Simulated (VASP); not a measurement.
# TaRu (P4/mmm) in VASP: a series of runs, part 2 of 2

VASP 6.6.1.

### 4 Single point, r2SCAN (strain -0.0300 x Voigt [1, 1, 0, 0, 0, 0])

POSCAR reads:

```
TaRu
1.0
    3.0913900000      0.0000000000      0.0000000000
    0.0000000000      3.0913900000      0.0000000000
    0.0000000000      0.0000000000      3.1870000000
Ta Ru
1 1
Direct
    0.5000000000      0.5000000000      0.5000000000
    0.0000000000      0.0000000000      0.0000000000
```

INCAR.step1 reads:

```
PREC = Accurate ; ENCUT = 520
ISMEAR = 0 ; SIGMA = 0.15
LREAL = False ; LASPH = True
NELM = 80 ; NBANDS = 20
GGA = PE ; ALGO = Normal
EDIFF = 1E-4 ; LWAVE = True
LCHARG = False
```

INCAR.step2 reads:

```
PREC = Accurate ; ENCUT = 520
EDIFF = 1E-7 ; ISMEAR = 0
SIGMA = 0.15 ; LREAL = False
LASPH = True ; NELM = 80
ALGO = Normal ; ISIF = 2
LWAVE = False ; LCHARG = False
METAGGA = R2SCAN ; LMIXTAU = True
NBANDS = 20 ; ISTART = 1
```

KPOINTS reads:

```
regular mesh
0
Gamma
  16 16 16
```

Potentials or basis: VASP PAW PBE potentials, release 64 (Ta_pv, Ru_pv).

Command:

```bash
$ cat potpaw_PBE.64/Ta_pv/POTCAR potpaw_PBE.64/Ru_pv/POTCAR > POTCAR
$ cp INCAR.step1 INCAR
$ mpirun -np 1 vasp_std > vasp.out
$ cp INCAR.step2 INCAR
$ mpirun -np 1 vasp_std > vasp.out
```

OUTCAR:

```text
PREC = Accurate
   ENCUT = 520
   EDIFF = 1E-7
   ISMEAR = 0
   LREAL = False
   LASPH = True
   NELM = 80
   ISIF = 2
   METAGGA = R2SCAN
   ISTART = 1

 ion  position               nearest neighbor table
   1  0.500  0.500  0.500-   2 2.71   2 2.71   2 2.71   2 2.71   2 2.71   2 2.71   2 2.71   2 2.71

   2  0.000  0.000  0.000-   1 2.71   1 2.71   1 2.71   1 2.71   1 2.71   1 2.71   1 2.71   1 2.71

  LATTYP: Found a simple tetragonal cell.
 ALAT       =     3.0913900000
 C/A-ratio  =     1.0309278351

  Lattice vectors:

 A1 = (   3.0913900000,   0.0000000000,   0.0000000000)
 A2 = (   0.0000000000,   3.0913900000,   0.0000000000)
 A3 = (   0.0000000000,   0.0000000000,   3.1870000000)

Analysis of symmetry for initial positions (statically):
=====================================================================
 Subroutine PRICEL returns:
 Original cell was already a primitive cell.

 Routine SETGRP: Setting up the symmetry group for a
 simple tetragonal supercell.

 Subroutine GETGRP returns: Found 16 space group operations
 (whereof 16 operations were pure point group operations)
 out of a pool of 16 trial point group operations.

The static configuration has the point symmetry D_4h.

Analysis of symmetry for dynamics (positions and initial velocities):
=====================================================================
 Subroutine PRICEL returns:
 Original cell was already a primitive cell.

 Routine SETGRP: Setting up the symmetry group for a
 simple tetragonal supercell.

 Subroutine GETGRP returns: Found 16 space group operations
 (whereof 16 operations were pure point group operations)
 out of a pool of 16 trial point group operations.

The dynamic configuration has the point symmetry D_4h.

 Subroutine INISYM returns: Found 16 space group operations
 (whereof 16 operations are pure point group operations),
 and found     1 'primitive' translations

----------------------------------------------------------------------------------------

                                     Primitive cell

  volume of cell :      30.4572

  direct lattice vectors                    reciprocal lattice vectors
     3.091390000  0.000000000  0.000000000     0.323479082  0.000000000  0.000000000
     0.000000000  3.091390000  0.000000000     0.000000000  0.323479082  0.000000000
     0.000000000  0.000000000  3.187000000     0.000000000  0.000000000  0.313774710

  length of vectors
     3.091390000  3.091390000  3.187000000     0.323479082  0.323479082  0.313774710

  position of ions in fractional coordinates (direct lattice)
     0.500000000  0.500000000  0.500000000
     0.000000000  0.000000000  0.000000000

  ion indices of the primitive-cell ions
   primitive index   ion index
                 1           1
                 2           2

----------------------------------------------------------------------------------------

 KPOINTS: regular mesh

Automatic generation of k-mesh.
 Grid dimensions read from file:
 generate k-points for:   16   16   16

 Generating k-lattice:

  Cartesian coordinates                     Fractional coordinates (reciprocal lattice)
     0.020217443  0.000000000  0.000000000     0.062500000  0.000000000  0.000000000
     0.000000000  0.020217443  0.000000000     0.000000000  0.062500000  0.000000000
     0.000000000  0.000000000  0.019610919     0.000000000  0.000000000  0.062500000

  Length of vectors
     0.020217443  0.020217443  0.019610919

  Shift w.r.t. Gamma in fractional coordinates (k-lattice)
     0.000000000  0.000000000  0.000000000

 Subroutine IBZKPT returns following result:
 ===========================================

 Found    405 irreducible k-points:

 Following reciprocal coordinates:
            Coordinates               Weight
  0.000000  0.000000  0.000000      1.000000
  0.062500  0.000000  0.000000      4.000000
  0.125000  0.000000  0.000000      4.000000
  0.187500  0.000000  0.000000      4.000000
  0.250000  0.000000  0.000000      4.000000
  0.312500  0.000000  0.000000      4.000000
[... 16 lines left out ...]
  0.437500  0.125000  0.000000      8.000000
  0.500000  0.125000  0.000000      4.000000
 [... further k-points ...]
   k-points           NKPTS =    405   k-points in BZ     NKDIM =    405   number of bands    NBANDS=     20
   number of dos      NEDOS =    301   number of ions     NIONS =      2
   total plane-waves  NPLWV =  13824
   dimension x,y,z NGX =    24 NGY =   24 NGZ =   24
   dimension x,y,z NGXF=    48 NGYF=   48 NGZF=   48
   ions per type =               1   1
   NGX,Y,Z   is equivalent  to a cutoff of  12.91, 12.91, 12.52 a.u.
   NGXF,Y,Z  is equivalent  to a cutoff of  25.81, 25.81, 25.04 a.u.
 SYSTEM =  unknown system
   PREC   = accura    normal or accurate (medium, high low for compatibility)
   ISTART =      1    job   : 0-new  1-cont  2-samecut
   ICHARG =      0    charge: 1-file 2-atom 10-const
   ISPIN  =      1    spin polarized calculation?
   LNONCOLLINEAR =      F non collinear calculations
   LSORBIT =      F    spin-orbit coupling
   LASPH  =      T    aspherical Exc in radial PAW
   ENCUT  =  520.0 eV  38.22 Ry    6.18 a.u.   5.75  5.75  5.93*2*pi/ulx,y,z
   NELM   =     80;   NELMIN=  2; NELMDL=  0     # of ELM steps
   EDIFF  = 0.1E-06   stopping-criterion for ELM
   LREAL  =      F    real-space projection
   EDIFFG = 0.1E-05   stopping-criterion for IOM
   NSW    =      0    number of steps for IOM
   IBRION =     -1    ionic relax: 0-MD 1-quasi-New 2-CG
   NFREE  =      0    steps in history (QN), initial steepest desc. (CG)
   ISIF   =      2    stress and relaxation
   ISYM   =      2    0-nonsym 1-usesym 2-fastsym
   POTIM  = 0.5000    time-step for ionic-motion
   TEBEG  =    0.0;   TEEND  =   0.0 temperature during run
   PSTRESS=    0.0 pullay stress
   NELECT =      25.0000    total number of electrons
   NUPDOWN=      -1.0000    fix difference up-down
   EMIN   =  10.00;   EMAX   =-10.00  energy-range for DOS
   EFERMI =   0.00;   METHOD = LEGACY
   ISMEAR =     0;   SIGMA  =   0.15  broadening in eV -4-tet -1-fermi 0-gaus
   EFERMI_NEDOS =   21; number of points for ismear=-14 and -15
   IALGO  =     38    algorithm
   IMIX   =      4    mixing-type and parameters
     AMIX     =   0.40;   BMIX     =  1.00
     AMIX_MAG =   1.60;   BMIX_MAG =  1.00
  volume/ion in A,a.u.               =      15.23       102.77
  Fermi-wavevector in a.u.,A,eV,Ry     =   1.532822  2.896613 31.967461  2.349542
  Thomas-Fermi vector in A             =   2.639974
   LORBIT       =      0    0 simple, 1 ext, 2 COOP (PROOUT), +10 PAW based schemes
   METAGGA = R2SCAN    functional components
   LHFCALC =     F    Hartree Fock is set to
   AEXX    =    0.0000 exact exchange contribution
   IVDW    =     0    specifies the selected vdW correction
   LEPSILON=     F    determine dielectric tensor
   LRPA    =     F    only Hartree local field effects (RPA)
 non-spin polarized calculation
 Gauss-broadening in eV      SIGMA  =   0.15
  energy-cutoff  :      520.00
  volume of cell :       30.46
 maximum number of plane-waves:       852
 NGX is ok and might be reduce to    24
   NGX = 11   NGY = 11   NGZ = 11

 number of electron      25.0000003 magnetization

 Free energy of the ion-electron system (eV)
  ---------------------------------------------------
  ext. energy  EPLUGINS =         0.00000000
  ---------------------------------------------------
  free energy    TOTEN  =       -74.62568807 eV

  energy without entropy =      -74.59843316  energy(sigma->0) =      -74.61206061

 E-fermi :  10.0762     XC(G=0): -14.7241

 val. band max:       10.0755960351   @ k =   0.2500   0.0625   0.1250
 cond. band min:      10.0764276135   @ k =   0.5000   0.0000   0.3125
 fundamental gap:      0.0008315784
 Fermi energy:        10.0761858608

 k-point     1 :       0.0000    0.0000    0.0000
  band No.  band energies     occupation
      1     -34.6849      2.00000
      2     -34.6849      2.00000
      3     -34.6754      2.00000
      4     -26.2072      2.00000
      5     -26.1622      2.00000
      6     -26.1622      2.00000
[... 12 lines left out ...]
     19      19.0844      0.00000
     20      19.0844      0.00000
[... 507 lines left out ...]
 k-point    24 :       0.5000    0.1250    0.0000
  band No.  band energies     occupation
      1     -34.8304      2.00000
      2     -34.6856      2.00000
      3     -34.6429      2.00000
      4     -26.6067      2.00000
      5     -26.2126      2.00000
      6     -26.2049      2.00000
[... 12 lines left out ...]
     19      18.4602      0.00000
     20      20.2637      0.00000

 [... further k-points ...]

------------------------ aborting loop because EDIFF is reached ----------------------------------------

  FORCE on cell =-STRESS in cart. coord.  units (eV):
  Direction    XX          YY          ZZ          XY          YZ          ZX
  --------------------------------------------------------------------------------------
  -------------------------------------------------------------------------------------
  Total        1.4643235      1.4643235      2.7839593      0.0000000      0.0000000     -0.0000000
  in kB       77.0296580     77.0296580    146.4481207      0.0000000      0.0000000     -0.0000000
  external PRESSURE =     100.1691455 kB  Pullay stress =       0.0000000 kB

 VOLUME and BASIS-vectors are now :
 -----------------------------------------------------------------------------
  energy-cutoff  :      520.00
  volume of cell :       30.46
      direct lattice vectors                 reciprocal lattice vectors
     3.091390000  0.000000000  0.000000000     0.323479082  0.000000000  0.000000000
     0.000000000  3.091390000  0.000000000     0.000000000  0.323479082  0.000000000
     0.000000000  0.000000000  3.187000000     0.000000000  0.000000000  0.313774710

 POSITION                                       TOTAL-FORCE (eV/Angst)
 -----------------------------------------------------------------------------------
      1.54570      1.54570      1.59350         0.000000      0.000000      0.000000
      0.00000      0.00000      0.00000         0.000000      0.000000      0.000000
 -----------------------------------------------------------------------------------
    total drift:                                0.000000      0.000000     -0.000000

  FREE ENERGIE OF THE ION-ELECTRON SYSTEM (eV)
  ---------------------------------------------------
  free  energy   TOTEN  =       -74.6256880650 eV

  energy  without entropy=      -74.5984331577  energy(sigma->0) =      -74.61206061
```

OUTCAR.step1:

```text
PREC = Accurate
   ENCUT = 520
   ISMEAR = 0
   LREAL = False
   LASPH = True
[... 776 lines left out ...]
      1.54570      1.54570      1.59350         0.000000      0.000000      0.000000
      0.00000      0.00000      0.00000         0.000000      0.000000      0.000000
 -----------------------------------------------------------------------------------
    total drift:                                0.000000      0.000000     -0.000000

  FREE ENERGIE OF THE ION-ELECTRON SYSTEM (eV)
  ---------------------------------------------------
  free  energy   TOTEN  =       -21.5537724671 eV

  energy  without entropy=      -21.5246607952  energy(sigma->0) =      -21.53921663
```

OSZICAR.step1:

```text
N       E                     dE             d eps       ncg     rms          rms(c)
DAV:   1     0.229456600843E+03    0.22946E+03   -0.14218E+04 16200   0.129E+03
DAV:   2    -0.170475769296E+02   -0.24650E+03   -0.24123E+03 17540   0.399E+02
DAV:   3    -0.225906539003E+02   -0.55431E+01   -0.54883E+01 19104   0.614E+01
DAV:   4    -0.226299101416E+02   -0.39256E-01   -0.39163E-01 19240   0.526E+00
DAV:   5    -0.226304681194E+02   -0.55798E-03   -0.55761E-03 19352   0.560E-01    0.192E+01
DAV:   6    -0.217856325404E+02    0.84484E+00   -0.14704E+00 18688   0.108E+01    0.821E+00
DAV:   7    -0.217391897558E+02    0.46443E-01   -0.17673E+00 18000   0.712E+00    0.429E+00
DAV:   8    -0.215570172555E+02    0.18217E+00   -0.95560E-01 17828   0.573E+00    0.707E-01
DAV:   9    -0.215538287097E+02    0.31885E-02   -0.11610E-02 18912   0.868E-01    0.223E-01
DAV:  10    -0.215537724671E+02    0.56243E-04   -0.40082E-04 19284   0.176E-01
   1 F= -.21553772E+02 E0= -.21539217E+02  d E =-.291117E-01
```

Run time: 7.5 min. Hardware: 1 thread of Oxide Virtual Turin-like, shared host; peak memory 0.31 GiB.

What came out:

- Free energy: -74.6257 eV
- Pressure: 10.0 GPa
- Band gap on the k mesh: zero (an odd number of electrons rules out a gap without spin polarisation)

Stress tensor (GPa, compression positive):
```
 7.70  0.00  0.00
 0.00  7.70  0.00
 0.00  0.00 14.64
```

Levels at points of the mesh, in eV from the Fermi level:
```tsv
k point	band 8	band 9	band 10	band 11	band 12	band 13	band 14	band 15	band 16	band 17
(0.00, 0.00, 0.00)	-6.68	-6.62	-2.82	-2.82	-2.54	0.87	1.36	4.44	4.46	4.46
(0.50, 0.00, 0.00)	-5.18	-4.34	-2.91	-2.74	-2.65	-1.71	-0.36	0.05	1.15	2.44
(0.50, 0.50, 0.00)	-6.66	-4.87	-4.87	-0.24	0.45	0.63	0.63	2.13	4.72	4.74
(0.00, 0.00, 0.50)	-5.35	-4.45	-2.84	-2.65	-2.65	-1.60	0.13	0.13	0.61	2.68
(0.50, 0.00, 0.50)	-6.63	-4.52	-4.48	-0.50	0.12	0.35	0.41	1.55	4.46	4.67
(0.50, 0.50, 0.50)	-4.24	-4.24	-3.45	-3.26	-3.26	-0.35	-0.16	4.56	4.89	7.96
```

Caveat: the cell differs from its parent crystal (strain -0.0300 x Voigt [1, 1, 0, 0, 0, 0]); the stress differs along the axes, from 8 to 15 GPa; the PAW data sets were made with another functional, which shifts forces and pressure a little; spin-orbit coupling is left out, which moves the levels of the heavy elements.

### 5 Overview

| cell | gap on the mesh (eV) | pressure (GPa) |
| --- | --- | --- |
| a = 2.996, b = 2.996, c = 3.187 Å, 2 atoms | none | 32.4 |
| a = 3.044, b = 3.044, c = 3.187 Å, 2 atoms | none | 20.4 |
| a = 3.091, b = 3.091, c = 3.187 Å, 2 atoms | none | 10.0 |

Alike in all rows: task single point; level r2SCAN; potentials or basis VASP PAW PBE potentials, release 64 (Ta_pv, Ru_pv); no spin polarisation; k mesh 16 × 16 × 16; cutoff (eV) 520; smearing gaussian 0.15 eV.

Caveats: the PAW data sets were made with another functional, which shifts forces and pressure a little; spin-orbit coupling is left out, which moves the levels of the heavy elements; the stress differs along the axes, from 30 to 37 GPa (at least some runs); the stress differs along the axes, from 18 to 26 GPa (at least some runs); the stress differs along the axes, from 8 to 15 GPa (at least some runs).

Absolute energies hang on the potentials; compare differences alone.
